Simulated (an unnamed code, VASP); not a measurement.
# Hf3N4 (Pnma): VASP beside the unnamed code

One calculation is typed for both programs; each brings its own data sets. How far apart do they land? Of the first pair: The structure shown is the start of the unnamed-code relaxation below; VASP solves that cell, so the two are compared at the walk's first step.

Program: the unnamed code. Level of theory: plane waves, with VASP 6.6.1 beside it; PBE. Results are calculated unless marked as measured.

### 1. The structure

The structure is orthorhombic, space group Pnma (No. 62). The conventional cell has a = 9.757 Å, b = 3.226 Å, c = 10.659 Å, α = 90.00°, β = 90.00°, γ = 90.00°. Nearest to Hf lie 6 N at 2.08 to 2.35 Å. Nearest to Hf lie 6 N at 2.08 to 2.44 Å. Hf has 6 N at 2.07 to 2.29 Å nearest. Nearest to N lie 4 Hf at 2.08 to 2.29 Å. Nearest to N lie 4 Hf at 2.07 to 2.15 Å. Nearest to N lie 5 Hf at 2.28 to 2.35 Å. Farther neighbours and most contacts between anions are not listed.

Structure file:

```xyz
28
Lattice="9.7573 0.0000 0.0000 0.0000 3.2258 0.0000 0.0000 0.0000 10.6589" Properties=species:S:1:pos:R:3 pbc="T T T"
Hf    0.6774    2.4194    9.3300
Hf    1.0345    2.4194    4.3358
Hf    2.2159    2.4194    1.5621
Hf    2.6627    0.8065    6.8916
Hf    3.8442    0.8065    9.6652
Hf    4.2013    0.8065    4.0006
Hf    5.5560    2.4194    6.6583
Hf    5.9132    2.4194    0.9937
Hf    7.0946    2.4194    3.7674
Hf    7.5414    0.8065    9.0968
Hf    8.7228    0.8065    6.3232
Hf    9.0800    0.8065    1.3289
N     0.0833    2.4194    2.3941
N     1.0095    0.8065    5.6458
N     1.3777    0.8065    0.1912
N     2.3277    0.8065    3.0399
N     2.5509    2.4194    8.3694
N     3.5010    2.4194    5.5206
N     3.8692    2.4194    0.3163
N     4.7953    0.8065    7.7235
N     4.9620    2.4194    2.9354
N     5.8882    0.8065   10.3426
N     6.2564    0.8065    5.1383
N     7.2064    0.8065    2.2895
N     7.4296    2.4194    7.6190
N     8.3796    2.4194   10.4678
N     8.7478    2.4194    5.0131
N     9.6740    0.8065    8.2648
```

### 2. The unnamed code: relaxation, PBE

The unnamed code runs on its default PAW (the set named soft_2) files.

The two programs are compared at the cell with which this relaxation starts, whose forces are those of its first step.

input.yaml reads:

```yaml
crystal:
  lattice:
    - [9.7573279, 0.0, 0.0]
    - [0.0, 3.2258384, 0.0]
    - [0.0, 0.0, 10.6589214]
  atoms:
    - { symbol: Hf, position: [0.06941974, 0.75, 0.8753269] }
    - { symbol: Hf, position: [0.10602315, 0.75, 0.4067738] }
    - { symbol: Hf, position: [0.22710293, 0.75, 0.146554] }
    - { symbol: Hf, position: [0.27289707, 0.25, 0.646554] }
    - { symbol: Hf, position: [0.39397685, 0.25, 0.9067738] }
    - { symbol: Hf, position: [0.43058026, 0.25, 0.3753269] }
    - { symbol: Hf, position: [0.56941974, 0.75, 0.6246731] }
    - { symbol: Hf, position: [0.60602315, 0.75, 0.0932262] }
    - { symbol: Hf, position: [0.72710293, 0.75, 0.353446] }
    - { symbol: Hf, position: [0.77289707, 0.25, 0.853446] }
    - { symbol: Hf, position: [0.89397685, 0.25, 0.5932262] }
    - { symbol: Hf, position: [0.93058026, 0.25, 0.1246731] }
    - { symbol: "N", position: [0.00854063, 0.75, 0.22460874] }
    - { symbol: "N", position: [0.10346002, 0.25, 0.52967671] }
    - { symbol: "N", position: [0.1411965, 0.25, 0.01793475] }
    - { symbol: "N", position: [0.23856265, 0.25, 0.28520134] }
    - { symbol: "N", position: [0.26143735, 0.75, 0.78520134] }
    - { symbol: "N", position: [0.3588035, 0.75, 0.51793475] }
    - { symbol: "N", position: [0.39653998, 0.75, 0.02967671] }
    - { symbol: "N", position: [0.49145937, 0.25, 0.72460874] }
    - { symbol: "N", position: [0.50854063, 0.75, 0.27539126] }
    - { symbol: "N", position: [0.60346002, 0.25, 0.97032329] }
    - { symbol: "N", position: [0.6411965, 0.25, 0.48206525] }
    - { symbol: "N", position: [0.73856265, 0.25, 0.21479866] }
    - { symbol: "N", position: [0.76143735, 0.75, 0.71479866] }
    - { symbol: "N", position: [0.8588035, 0.75, 0.98206525] }
    - { symbol: "N", position: [0.89653998, 0.75, 0.47032329] }
    - { symbol: "N", position: [0.99145937, 0.25, 0.77539126] }
basis:
  ecutwfc: 420
  xc_grid: 2
hamiltonian:
  xc: pbe
kpoints:
  mp_grid: { grid: [3, 8, 3] }
scf:
  occupations: { method: fermi_dirac, width: 0.01 }
  max_iter: 150
output:
  forces: true
  stress: true
relax:
  f_tol: 0.01
  max_steps: 60
  cell: {}
checkpoint:
  write: "../pbe.run"
  compress: false
  write_wavefunctions: false
  write_every: 100000
```

Launch:

```console
$ dft run input.yaml --threads 4 --pin off --max-ram 5652MiB --backend cpu --events-out ev --progress --plain --runs-dir out
```

Numbers of over 12 decimals in the logs are rounded to 6 here.

Output:

```text
Engine: dft, aarch64-unknown-linux-gnu
Pseudopotentials: kind: paw
Pseudopotential: Hf, paw, valence charge 26, recommended cutoff 420 eV (normal), Hf.paw
Pseudopotential: N, paw, valence charge 5, recommended cutoff 420 eV (normal), N.paw
Functional definition: PBE
  parameter kappa = 0.804
  parameter beta = 0.066725
  exchange = pbe_x(kappa = kappa, mu = beta*pi^2/3)
  correlation = pbe_c(beta = beta)
Crystal: 28 atoms, lattice volume = 335.496 Å³
Basis set: ecut = 420 eV, 6581 PW (Γ), exchange–correlation on 144×48×144 points (8 copies of the dense FFT grid, shifted against one another)
Bands: 236, of which v1, the nominal top of the filled ones, is band 196 counted from 1 (195 counted from 0)
Symmetry: 8 space group operations
Space group: Pnma (ITA 62), of the structure as read, at distance tolerance 6.9e-5 Å
k-points: 20 of 72
Non-local potential: Hf, projectors of the file, l = 0: 3, l = 1: 2, l = 2: 2, l = 3: 3
Non-local potential: N, projectors of the file, l = 0: 2, l = 1: 2, l = 2: 1
PAW form: soft (Blöchl's): semilocal exchange-correlation on the pseudo side does not see the compensation charge
PAW one-centre angular grid: Hf, 590 points (default); XC on 64 Gauss nodes
PAW one-centre angular grid: N, 110 points (default); XC on 64 Gauss nodes
Initial density: superposition of atomic densities (neutral atoms: chi_scale 0, normalization atom), corrected by the library's trained network
Initial wavefunctions: pseudopotential atomic-orbital guess
Functional: x = pbe(κ = 0.804, μ = 0.219515), c = pbe(β = 0.066725)
SCF iter   1: F=—  HF=-194844.675141 eV  |F-HF|=—  |Δ(HF+E_count)|=         —  Δρ=5.30e-3  dr2=2.16e-1  ethr=1.77e-3  ⟨swp⟩=5.0  Hψ=13648  notcnv=0  defer=268
preconditioner: auto → Resta (q_TF=auto, 2.800 Å⁻¹)  ε∞=5.9  [insulator: Δε(μ)=1.056 eV  Ē_g=17.514 eV  σ=0.010 eV  W_gap=1.00  n_scr=130 (ndim 8)  ℏωp=38.9 eV  f_vac=0.015  D(μ)=0.00/eV (n_scr^D=0)  ε∞_Penn≈5.9]
SCF iter   2: F=—  HF=-194844.642749 eV  |F-HF|=—  |Δ(HF+E_count)|=   3.24e-2  Δρ=2.43e-3  dr2=2.28e-2  ethr=5.51e-5  ⟨swp⟩=2.1  Hψ=8240  notcnv=0  defer=692
SCF iter   3: F=—  HF=-194844.640362 eV  |F-HF|=—  |Δ(HF+E_count)|=   2.39e-3  Δρ=1.09e-3  dr2=5.70e-3  ethr=5.83e-6  ⟨swp⟩=2.0  Hψ=6171  notcnv=0  defer=692
SCF iter   4: F=—  HF=-194844.639855 eV  |F-HF|=—  |Δ(HF+E_count)|=   5.07e-4  Δρ=3.14e-4  dr2=3.35e-4  ethr=1.45e-6  ⟨swp⟩=2.0  Hψ=7424  notcnv=0  defer=692
SCF iter   5: F=—  HF=-194844.639796 eV  |F-HF|=—  |Δ(HF+E_count)|=   5.93e-5  Δρ=1.33e-4  dr2=5.80e-5  ethr=8.53e-8  ⟨swp⟩=2.0  Hψ=7946  notcnv=0  defer=692
SCF iter   6: F=—  HF=-194844.640275 eV  |F-HF|=—  |Δ(HF+E_count)|=   4.80e-4  Δρ=5.67e-5  dr2=8.89e-6  ethr=1.48e-8  ⟨swp⟩=2.0  Hψ=8092  notcnv=0  defer=692
SCF iter   7: F=—  HF=-194844.640277 eV  |F-HF|=—  |Δ(HF+E_count)|=   1.74e-6  Δρ=3.04e-5  dr2=2.69e-6  ethr=2.27e-9  ⟨swp⟩=2.0  Hψ=7948  notcnv=0  defer=692
SCF iter   8: F=—  HF=-194844.640277 eV  |F-HF|=—  |Δ(HF+E_count)|=   5.29e-8  Δρ=6.93e-6  dr2=1.26e-7  ethr=6.87e-10  ⟨swp⟩=2.0  Hψ=6988  notcnv=0  defer=692
SCF iter   9: F=-194844.640277 eV  HF=-194844.640277 eV  |F-HF|=5.82e-11  |Δ(HF+E_count)|=   2.74e-8  Δρ=1.54e-6  dr2=8.14e-9  ethr=2.55e-11  ⟨swp⟩=5.5  Hψ=18043  notcnv=0
SCF 1 converged in 9 iterations: F = -194844.640277 eV  dr2 = 8.14e-9
  greatest PAW one-centre occupation: 0.999 electrons in one spin orbital (limit 2), on the Hf atom at site 11 (counted from 0), in its partial waves of l = 0
relax step   1: F+E_penalty+E_count = -194844.64027723 eV  Δ(F+E_penalty+E_count) = +0.000e0 eV  max|allowed force component| = 2.012e-1 eV/Å  Δτ_max = 0.0000 Å  P = +6.197 GPa  Ω = 335.496 Å³  (9 SCF iters, dr2 threshold 1.00e-7 eV, accepted)
[...]
relax step   8: F+E_penalty+E_count = -194844.80214559 eV  Δ(F+E_penalty+E_count) = +6.135e-4 eV  max|allowed force component| = 3.843e-3 eV/Å  Δτ_max = 0.0015 Å  P = +0.007 GPa  Ω = 344.077 Å³  energy of the carried Pulay correction = -7.149e-4 eV  (6 SCF iters, dr2 threshold 4.70e-8 eV, accepted)
[...]
relax step   9: F+E_penalty+E_count = -194844.80287453 eV  Δ(F+E_penalty+E_count) = -7.289e-4 eV  max|allowed force component| = 3.825e-3 eV/Å  Δτ_max = 0.0000 Å  P = +0.009 GPa  Ω = 344.077 Å³  stress off target by 1.32e-2 GPa  SCF on the basis re-selected at this cell (its energy is not comparable with the rows above)  (5 SCF iters)
basis re-selected at this cell: Δ(F+E_penalty+E_count) = -7.289e-4 eV, ΔP = +0.002 GPa vs the last step (what re-selecting the basis moved, of the pressure what is left beyond the Pulay correction that the steps carried, after the strain that the cell walked since its last selection, with what the two solves' SCF thresholds leave and, on support functions, any second-order correction that the steps lacked; it is no m [...]
SCF converged after 5 iterations
Free energy (F): -194844.802875 eV
Harris-Foulkes:  -194844.802875 eV  (|F-HF|=8.73e-11)
Internal energy: -194844.802875 eV  (E = F + TS)
E sigma→0 (E₀):  -194844.802875 eV
Fermi energy:    18.460545 eV
--- Per-component energies (eV) ---
  E_band       = 794.898621
  E_kinetic    = 7153.289900
  E_local      = -64897.663015  (includes V_loc(G=0)·N_el)
  E_nonlocal   = -14190.850189
  E_hartree    = 30188.593848
  E_xc         = -4567.943351
  E_vxc        = -4424.806977  (∫ρ·V_xc dr)
  E_paw        = -85164.688959  (= ΣΔE_a)
  E_vpaw       = 16777.738477  (= ΣTr[D̂ρ^β])
  E_aug_tail   = 0.001524  (compensation charges beyond the density's cutoff)
  E_ewald      = -63365.542632
  E_smearing   = -0.000000  (= −TS)
  E_closure    = 0.000000  (closes the sum)
  Σ components = -194844.802875   (vs F -194844.802875, Δ=0.00e0)
--- Forces (eV/Å), atoms counted from 1 ---
  atom   1  Hf     0.00001843    -0.00000000     0.00225478
  atom   2  Hf     0.00059383     0.00000000     0.00112957
  atom   3  Hf    -0.00087796     0.00000000    -0.00075993
  atom   4  Hf     0.00087796     0.00000000    -0.00075993
  atom   5  Hf    -0.00059383     0.00000000     0.00112957
  atom   6  Hf    -0.00001843    -0.00000000     0.00225478
  atom   7  Hf     0.00001843     0.00000000    -0.00225478
  atom   8  Hf     0.00059383    -0.00000000    -0.00112957
  atom   9  Hf    -0.00087796    -0.00000000     0.00075993
  atom  10  Hf     0.00087796     0.00000000     0.00075993
  atom  11  Hf    -0.00059383     0.00000000    -0.00112957
  atom  12  Hf    -0.00001843     0.00000000    -0.00225478
  atom  13  N     -0.00102507     0.00000000    -0.00005721
  atom  14  N     -0.00140790     0.00000000    -0.00279352
  atom  15  N     -0.00129745     0.00000000    -0.00337811
  atom  16  N      0.00011382    -0.00000000     0.00382453
  atom  17  N     -0.00011382    -0.00000000     0.00382453
  atom  18  N      0.00129745     0.00000000    -0.00337811
  atom  19  N      0.00140790    -0.00000000    -0.00279352
  atom  20  N      0.00102507     0.00000000    -0.00005721
  atom  21  N     -0.00102507     0.00000000     0.00005721
  atom  22  N     -0.00140790    -0.00000000     0.00279352
  atom  23  N     -0.00129745    -0.00000000     0.00337811
  atom  24  N      0.00011382     0.00000000    -0.00382453
  atom  25  N     -0.00011382     0.00000000    -0.00382453
  atom  26  N      0.00129745    -0.00000000     0.00337811
  atom  27  N      0.00140790    -0.00000000     0.00279352
  atom  28  N      0.00102507    -0.00000000     0.00005721
  max |Σ_I F_I| component: 3.69e-18 eV/Å
--- Stress (GPa, compression-positive) ---
        0.006307       0.000000      -0.000000
        0.000000       0.006508       0.000000
       -0.000000       0.000000       0.013182
  P = ⅓ Tr σ = 0.0087 GPa (0.087 kbar)
--- Relaxed structure (7 steps of the walk, 7 accepted, 2 SCFs on fresh bases) ---
  F+E_penalty+E_count = -194844.80287453 eV   max|allowed force component| = 3.825e-3 eV/Å   (the final SCF, on the basis selected at the relaxed cell)
  cell:  # Å, volume = 344.0773 Å³
    - [9.856803, 0, 0]
    - [0, 3.250325, 0]
    - [0, 0, 10.739725]
  atoms:
    - { symbol: Hf, position: [0.069848, 0.75, 0.874957] }
    - { symbol: Hf, position: [0.106283, 0.75, 0.406810] }
    - { symbol: Hf, position: [0.226595, 0.75, 0.145800] }
    - { symbol: Hf, position: [0.273405, 0.250000, 0.645800] }
    - { symbol: Hf, position: [0.393717, 0.250000, 0.906810] }
    - { symbol: Hf, position: [0.430152, 0.250000, 0.374957] }
    - { symbol: Hf, position: [0.569848, 0.75, 0.625043] }
    - { symbol: Hf, position: [0.606283, 0.75, 0.093190] }
    - { symbol: Hf, position: [0.726595, 0.75, 0.354200] }
    - { symbol: Hf, position: [0.773405, 0.250000, 0.854200] }
    - { symbol: Hf, position: [0.893717, 0.250000, 0.593190] }
    - { symbol: Hf, position: [0.930152, 0.250000, 0.125043] }
    - { symbol: N, position: [0.00882801, 0.75, 0.224651] }
    - { symbol: N, position: [0.103232, 0.250000, 0.529858] }
    - { symbol: N, position: [0.141515, 0.250000, 0.017425] }
    - { symbol: N, position: [0.238670, 0.250000, 0.284774] }
    - { symbol: N, position: [0.261330, 0.75, 0.784774] }
    - { symbol: N, position: [0.358485, 0.75, 0.517425] }
    - { symbol: N, position: [0.396768, 0.75, 0.029858] }
    - { symbol: N, position: [0.491172, 0.250000, 0.724651] }
    - { symbol: N, position: [0.508828, 0.75, 0.275349] }
    - { symbol: N, position: [0.603232, 0.250000, 0.970142] }
    - { symbol: N, position: [0.641515, 0.250000, 0.482575] }
    - { symbol: N, position: [0.738670, 0.250000, 0.215226] }
    - { symbol: N, position: [0.761330, 0.75, 0.715226] }
    - { symbol: N, position: [0.858485, 0.75, 0.982575] }
    - { symbol: N, position: [0.896768, 0.75, 0.470142] }
    - { symbol: N, position: [0.991172, 0.250000, 0.775349] }
```

Elapsed: 4.6 min, on 4 threads of Arm Neoverse V2, shared host; peak memory 2.4 GiB.

(Continued in part 2 of 3.)

[Lines on the potential files, build, host, timing and source positions are cut from VASP's logs without a mark.]

[Logs are printed without paths, hosts, clocks, repeated set-up lines and the standing remarks that a program may print on its own settings, such as how far it seeks lower states.]

[Hosts, paths, dates, database ids (printed as entryN), source tags and the programs' standing remarks are cut or masked in the printed files.]

[VASP runs that did not converge can be left out without a line of their own.]
